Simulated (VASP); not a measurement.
# CsI (Fm-3m) in VASP: notebook

Runs on CsI. Level: LDA. Tasks: single point, relaxation of cell and atoms.

All numbers are computed with VASP 6.6.1; they aren't measurements. Logs are shortened: lines on timing, memory, paths and dates and some standing lists are left out, and cuts for length are marked.

### Step 1. The cell of the first run

Symmetry: Fm-3m, No. 225, cubic system. Conventional cell: a = 7.459 Å, b = 7.459 Å, c = 7.459 Å, α = 90.00°, β = 90.00°, γ = 90.00°. Within 4.9 Å of Cs (site symmetry m-3m) lie 6 I at 3.73 Å. Within 4.9 Å of I (site symmetry m-3m) lie 6 Cs at 3.73 Å.

### Step 2. Single point, LDA

Input file INCAR:

```
SYSTEM = CsI
PREC = Accurate ; ENCUT = 520
EDIFF = 1E-6 ; ISMEAR = -1
SIGMA = 0.01 ; LREAL = .FALSE.
LASPH = .TRUE. ; NELM = 60
ALGO = Normal ; ISIF = 2
LWAVE = .FALSE. ; LCHARG = .TRUE.
LELF = .TRUE. ; LVHAR = .TRUE.
NBANDS = 15
```

Input file KPOINTS:

```
Automatic mesh
0
G
  6 6 6
  0 0 0
```

Input file POSCAR:

```
CsI
1.0
    0.0000000000      3.7295470940      3.7295470940
    3.7295470940      0.0000000000      3.7295470940
    3.7295470940      3.7295470940      0.0000000000
Cs I
1 1
Direct
    0.0000000000      0.0000000000      0.0000000000
    0.5000000000      0.5000000000      0.5000000000
```

Potentials or basis: VASP PAW LDA potentials, release 64 (Cs_sv, I).

The run is started by

```console
$ cat potpaw_LDA.64/Cs_sv/POTCAR potpaw_LDA.64/I/POTCAR > POTCAR
$ mpirun -np 1 vasp_std > vasp.out
```

OUTCAR:

```text
SYSTEM = CsI
   PREC = Accurate
   ENCUT = 520
   EDIFF = 1E-6
   ISMEAR = -1
   LREAL = .FALSE.
   LASPH = .TRUE.
   NELM = 60
   ISIF = 2

 ion  position               nearest neighbor table
   1  0.000  0.000  0.000-
   2  0.500  0.500  0.500-

  LATTYP: Found a face centered cubic cell.
 ALAT       =     7.4590941880

  Lattice vectors:

 A1 = (   0.0000000000,   3.7295470940,   3.7295470940)
 A2 = (   3.7295470940,   0.0000000000,   3.7295470940)
 A3 = (   3.7295470940,   3.7295470940,   0.0000000000)

Analysis of symmetry for initial positions (statically):
=====================================================================
 Subroutine PRICEL returns:
 Original cell was already a primitive cell.

 Routine SETGRP: Setting up the symmetry group for a
 face centered cubic supercell.

 Subroutine GETGRP returns: Found 48 space group operations
 (whereof 48 operations were pure point group operations)
 out of a pool of 48 trial point group operations.

The static configuration has the point symmetry O_h .

Analysis of symmetry for dynamics (positions and initial velocities):
=====================================================================
 Subroutine PRICEL returns:
 Original cell was already a primitive cell.

 Routine SETGRP: Setting up the symmetry group for a
 face centered cubic supercell.

 Subroutine GETGRP returns: Found 48 space group operations
 (whereof 48 operations were pure point group operations)
 out of a pool of 48 trial point group operations.

The dynamic configuration has the point symmetry O_h .

 Subroutine INISYM returns: Found 48 space group operations
 (whereof 48 operations are pure point group operations),
 and found     1 'primitive' translations

----------------------------------------------------------------------------------------

                                     Primitive cell

  volume of cell :     103.7524

  direct lattice vectors                    reciprocal lattice vectors
     0.000000000  3.729547094  3.729547094    -0.134064536  0.134064536  0.134064536
     3.729547094  0.000000000  3.729547094     0.134064536 -0.134064536  0.134064536
     3.729547094  3.729547094  0.000000000     0.134064536  0.134064536 -0.134064536

  length of vectors
     5.274376082  5.274376082  5.274376082     0.232206588  0.232206588  0.232206588

  position of ions in fractional coordinates (direct lattice)
     0.000000000  0.000000000  0.000000000
     0.500000000  0.500000000  0.500000000

  ion indices of the primitive-cell ions
   primitive index   ion index
                 1           1
                 2           2

----------------------------------------------------------------------------------------

 KPOINTS: Automatic mesh

Automatic generation of k-mesh.
 Grid dimensions read from file:
 generate k-points for:    6    6    6

 Generating k-lattice:

  Cartesian coordinates                     Fractional coordinates (reciprocal lattice)
    -0.022344089  0.022344089  0.022344089     0.166666667  0.000000000  0.000000000
     0.022344089 -0.022344089  0.022344089     0.000000000  0.166666667  0.000000000
     0.022344089  0.022344089 -0.022344089     0.000000000  0.000000000  0.166666667

  Length of vectors
     0.038701098  0.038701098  0.038701098

  Shift w.r.t. Gamma in fractional coordinates (k-lattice)
     0.000000000  0.000000000  0.000000000

 Subroutine IBZKPT returns following result:
 ===========================================

 Found     16 irreducible k-points:

 Following reciprocal coordinates:
            Coordinates               Weight
  0.000000  0.000000  0.000000      1.000000
  0.166667  0.000000  0.000000      8.000000
  0.333333  0.000000  0.000000      8.000000
  0.500000  0.000000  0.000000      4.000000
  0.166667  0.166667  0.000000      6.000000
  0.333333  0.166667  0.000000     24.000000
[... 8 lines left out ...]
 -0.333333  0.333333  0.166667     24.000000
 -0.333333  0.500000  0.166667     12.000000
   k-points           NKPTS =     16   k-points in BZ     NKDIM =     16   number of bands    NBANDS=     15
   number of dos      NEDOS =    301   number of ions     NIONS =      2
   total plane-waves  NPLWV =  64000
   dimension x,y,z NGX =    40 NGY =   40 NGZ =   40
   dimension x,y,z NGXF=    80 NGYF=   80 NGZF=   80
   ions per type =               1   1
   NGX,Y,Z   is equivalent  to a cutoff of  12.61, 12.61, 12.61 a.u.
   NGXF,Y,Z  is equivalent  to a cutoff of  25.22, 25.22, 25.22 a.u.
 SYSTEM =  CsI
   PREC   = accura    normal or accurate (medium, high low for compatibility)
   ISTART =      0    job   : 0-new  1-cont  2-samecut
   ICHARG =      2    charge: 1-file 2-atom 10-const
   ISPIN  =      1    spin polarized calculation?
   LNONCOLLINEAR =      F non collinear calculations
   LSORBIT =      F    spin-orbit coupling
   LASPH  =      T    aspherical Exc in radial PAW
   ENCUT  =  520.0 eV  38.22 Ry    6.18 a.u.   9.81  9.81  9.81*2*pi/ulx,y,z
   NELM   =     60;   NELMIN=  2; NELMDL= -5     # of ELM steps
   EDIFF  = 0.1E-05   stopping-criterion for ELM
   LREAL  =      F    real-space projection
   EDIFFG = 0.1E-04   stopping-criterion for IOM
   NSW    =      0    number of steps for IOM
   IBRION =     -1    ionic relax: 0-MD 1-quasi-New 2-CG
   NFREE  =      0    steps in history (QN), initial steepest desc. (CG)
   ISIF   =      2    stress and relaxation
   ISYM   =      2    0-nonsym 1-usesym 2-fastsym
   POTIM  = 0.5000    time-step for ionic-motion
   TEBEG  =    0.0;   TEEND  =   0.0 temperature during run
   PSTRESS=    0.0 pullay stress
   NELECT =      16.0000    total number of electrons
   NUPDOWN=      -1.0000    fix difference up-down
   EMIN   =  10.00;   EMAX   =-10.00  energy-range for DOS
   EFERMI =   0.00;   METHOD = LEGACY
   ISMEAR =    -1;   SIGMA  =   0.01  broadening in eV -4-tet -1-fermi 0-gaus
   EFERMI_NEDOS =   21; number of points for ismear=-14 and -15
   IALGO  =     38    algorithm
   IMIX   =      4    mixing-type and parameters
     AMIX     =   0.40;   BMIX     =  1.00
     AMIX_MAG =   1.60;   BMIX_MAG =  1.00
  volume/ion in A,a.u.               =      51.88       350.08
  Fermi-wavevector in a.u.,A,eV,Ry     =   0.877907  1.659005 10.486302  0.770721
  Thomas-Fermi vector in A             =   1.997921
   LORBIT       =      0    0 simple, 1 ext, 2 COOP (PROOUT), +10 PAW based schemes
   GGA     = CA    functional components
   LHFCALC =     F    Hartree Fock is set to
   AEXX    =    0.0000 exact exchange contribution
   IVDW    =     0    specifies the selected vdW correction
   LEPSILON=     F    determine dielectric tensor
   LRPA    =     F    only Hartree local field effects (RPA)
 non-spin polarized calculation
  energy-cutoff  :      520.00
  volume of cell :      103.75
 maximum number of plane-waves:      2812
   NGX = 19   NGY = 19   NGZ = 19

 number of electron      15.9999998 magnetization

 Free energy of the ion-electron system (eV)
  ---------------------------------------------------
  ext. energy  EPLUGINS =         0.00000000
  ---------------------------------------------------
  free energy    TOTEN  =        -6.11460438 eV

  energy without entropy =       -6.11460438  energy(sigma->0) =       -6.11460438

 E-fermi :   0.0206     XC(G=0):  -7.6227

 val. band max:       -0.2521079041   @ k =   0.0000   0.0000   0.0000
 cond. band min:       3.5796710631   @ k =   0.0000   0.0000   0.0000
 fundamental gap:      3.8317789672
 Fermi energy:         0.0205751929

 k-point     1 :       0.0000    0.0000    0.0000
  band No.  band energies     occupation
      1     -19.9283      2.00000
      2     -10.6367      2.00000
      3      -6.7472      2.00000
      4      -6.7472      2.00000
      5      -6.7472      2.00000
      6      -0.2521      2.00000
      7      -0.2521      2.00000
      8      -0.2521      2.00000
      9       3.5797      0.00000
     10       5.1769      0.00000
     11       5.1769      0.00000
     12       5.1769      0.00000
     13       5.8820      0.00000
     14       5.8820      0.00000
     15       8.3190      0.00000

 k-point     2 :       0.1667    0.0000    0.0000
  band No.  band energies     occupation
      1     -19.9241      2.00000
      2     -10.6572      2.00000
      3      -6.7477      2.00000
      4      -6.7477      2.00000
      5      -6.7256      2.00000
      6      -0.5844      2.00000
      7      -0.3886      2.00000
      8      -0.3886      2.00000
      9       4.2101      0.00000
     10       5.1520      0.00000
     11       5.4745      0.00000
     12       5.4745      0.00000
     13       6.3477      0.00000
     14       6.3477      0.00000
     15       9.1747      0.00000

 k-point     3 :       0.3333    0.0000    0.0000
  band No.  band energies     occupation
      1     -19.9156      2.00000
      2     -10.6976      2.00000
      3      -6.7485      2.00000
      4      -6.7485      2.00000
      5      -6.6827      2.00000
      6      -1.0964      2.00000
      7      -0.6330      2.00000
      8      -0.6330      2.00000
      9       5.1273      0.00000
     10       5.7368      0.00000
     11       6.3095      0.00000
     12       6.3095      0.00000
     13       7.5040      0.00000
     14       7.5040      0.00000
     15       9.3854      0.00000
[... 199 lines left out ...]
 k-point    15 :      -0.3333    0.3333    0.1667
  band No.  band energies     occupation
      1     -19.9077      2.00000
      2     -10.6566      2.00000
      3      -6.9066      2.00000
      4      -6.8928      2.00000
      5      -6.7081      2.00000
      6      -0.9364      2.00000
      7      -0.5772      2.00000
      8      -0.5435      2.00000
      9       5.3196      0.00000
     10       5.4419      0.00000
     11       6.9231      0.00000
     12       6.9352      0.00000
     13       7.8558      0.00000
     14       8.8173      0.00000
     15       8.9746      0.00000

 k-point    16 :      -0.3333    0.5000    0.1667
  band No.  band energies     occupation
      1     -19.9066      2.00000
      2     -10.6264      2.00000
      3      -7.0005      2.00000
      4      -6.9110      2.00000
      5      -6.7479      2.00000
      6      -0.7261      2.00000
      7      -0.5161      2.00000
      8      -0.4216      2.00000
      9       4.4751      0.00000
     10       6.1879      0.00000
     11       6.3558      0.00000
     12       7.0217      0.00000
     13       7.8356      0.00000
     14       8.4027      0.00000
     15       9.2509      0.00000

------------------------ aborting loop because EDIFF is reached ----------------------------------------

  FORCE on cell =-STRESS in cart. coord.  units (eV):
  Direction    XX          YY          ZZ          XY          YZ          ZX
  --------------------------------------------------------------------------------------
  -------------------------------------------------------------------------------------
  Total        0.0274542      0.0274542      0.0274542      0.0000000      0.0000000      0.0000000
  in kB        0.4239566      0.4239566      0.4239566      0.0000000      0.0000000      0.0000000
  external PRESSURE =       0.4239566 kB  Pullay stress =       0.0000000 kB

 VOLUME and BASIS-vectors are now :
 -----------------------------------------------------------------------------
  energy-cutoff  :      520.00
  volume of cell :      103.75
      direct lattice vectors                 reciprocal lattice vectors
     0.000000000  3.729547094  3.729547094    -0.134064536  0.134064536  0.134064536
     3.729547094  0.000000000  3.729547094     0.134064536 -0.134064536  0.134064536
     3.729547094  3.729547094  0.000000000     0.134064536  0.134064536 -0.134064536

 POSITION                                       TOTAL-FORCE (eV/Angst)
 -----------------------------------------------------------------------------------
      0.00000      0.00000      0.00000         0.000000      0.000000      0.000000
      3.72955      3.72955      3.72955        -0.000000     -0.000000     -0.000000
 -----------------------------------------------------------------------------------
    total drift:                                0.000000     -0.000000     -0.000000

  FREE ENERGIE OF THE ION-ELECTRON SYSTEM (eV)
  ---------------------------------------------------
  free  energy   TOTEN  =        -6.1146043801 eV

  energy  without entropy=       -6.1146043801  energy(sigma->0) =       -6.11460438
```

Wall time 33 s (1 thread of Intel Xeon 8259CL, shared host); peak memory 0.2 GiB.

Results:

| Quantity | Value |
| --- | --- |
| Free energy | -6.1146 eV |
| Pressure | 0.0 GPa |
| Band gap on the k mesh | 3.83 eV |

Caveat: spin-orbit coupling is left out, which moves the levels of the heavy elements.

### Step 3. Relaxation of cell and atoms, LDA

This run uses another cell than the first one, of 59.55 Å³/atom.

Input file INCAR:

```
ALGO = Normal
EDIFF = 1E-7
EDIFFG = -0.01
ENCUT = 600
GGA = CA
IBRION = 2
ISIF = 3
ISMEAR = -1
LASPH = True
LCHARG = False
LREAL = False
LWAVE = False
NELM = 100
NSW = 80
PREC = Accurate
SIGMA = 0.01
```

Input file KPOINTS:

```
k-points
0
Gamma
  6 6 6
```

Input file POSCAR:

```
CsI
1.0
    0.0000000000      3.9050813000      3.9050813000
    3.9050813000      0.0000000000      3.9050813000
    3.9050813000      3.9050813000      0.0000000000
Cs I
1 1
Direct
    0.0000000000      0.0000000000      0.0000000000
    0.5000000000      0.5000000000      0.5000000000
```

Potentials or basis: VASP PAW LDA potentials, release 64 (Cs_sv, I).

The run is started by

```console
$ cat potpaw_LDA.64/Cs_sv/POTCAR potpaw_LDA.64/I/POTCAR > POTCAR
$ mpirun -np 1 vasp_std > vasp.out
```

Run time: 1.8 min. Hardware: 1 thread of Intel Xeon 8259CL, shared host; peak memory 0.28 GiB.

The run converged. Its results:

- Free energy: -6.1149 eV
- Relaxed volume: 52.01 Å³/atom
- Relaxed cell: a = 5.279 Å, b = 5.279 Å, c = 5.279 Å, α = 60.00°, β = 60.00°, γ = 60.00°
- Space group after relaxing (to 0.1 Å): Fm-3m (No. 225)
- Energy gained by relaxing: 33.6 meV/atom
- Ionic steps: 4
- Pressure after relaxing: 0.0 GPa
- Band gap on the k mesh: 3.83 eV

The path:
| step | energy change (eV) | largest force (eV/Å) | pressure (GPa) | volume (Å³) |
| --- | --- | --- | --- | --- |
| 1 | 0.0000 | 0.0000 | -1.25 | 119.10 |
| 2 | -0.0496 | 0.0000 | -0.74 | 111.28 |
| 3 | -0.0671 | 0.0000 | -0.09 | 104.88 |
| 4 | -0.0673 | 0.0000 | 0.01 | 104.03 |

Final structure:
```
Cs I
1.0
     0.00000    3.73281    3.73281
     3.73281    0.00000    3.73281
     3.73281    3.73281    0.00000
Cs I
1 1
Direct
  0.00000 0.00000 0.00000
  0.50000 0.50000 0.50000
```

Levels at points of the mesh, in eV from the valence-band top:
| k point | band 5 | band 6 | band 7 | band 8 | band 9 | band 10 | band 11 | band 12 |
| --- | --- | --- | --- | --- | --- | --- | --- | --- |
| (0.00, 0.00, 0.00) | -6.50 | 0.00 | 0.00 | 0.00 | 3.83 | 5.43 | 5.43 | 5.43 |
| (0.50, 0.00, 0.00) | -6.41 | -1.05 | -0.49 | -0.49 | 5.81 | 6.40 | 7.45 | 7.45 |
| (0.50, 0.50, 0.00) | -6.62 | -0.29 | -0.09 | -0.09 | 4.04 | 6.02 | 7.06 | 7.64 |

Caveat: spin-orbit coupling is left out, which moves the levels of the heavy elements.
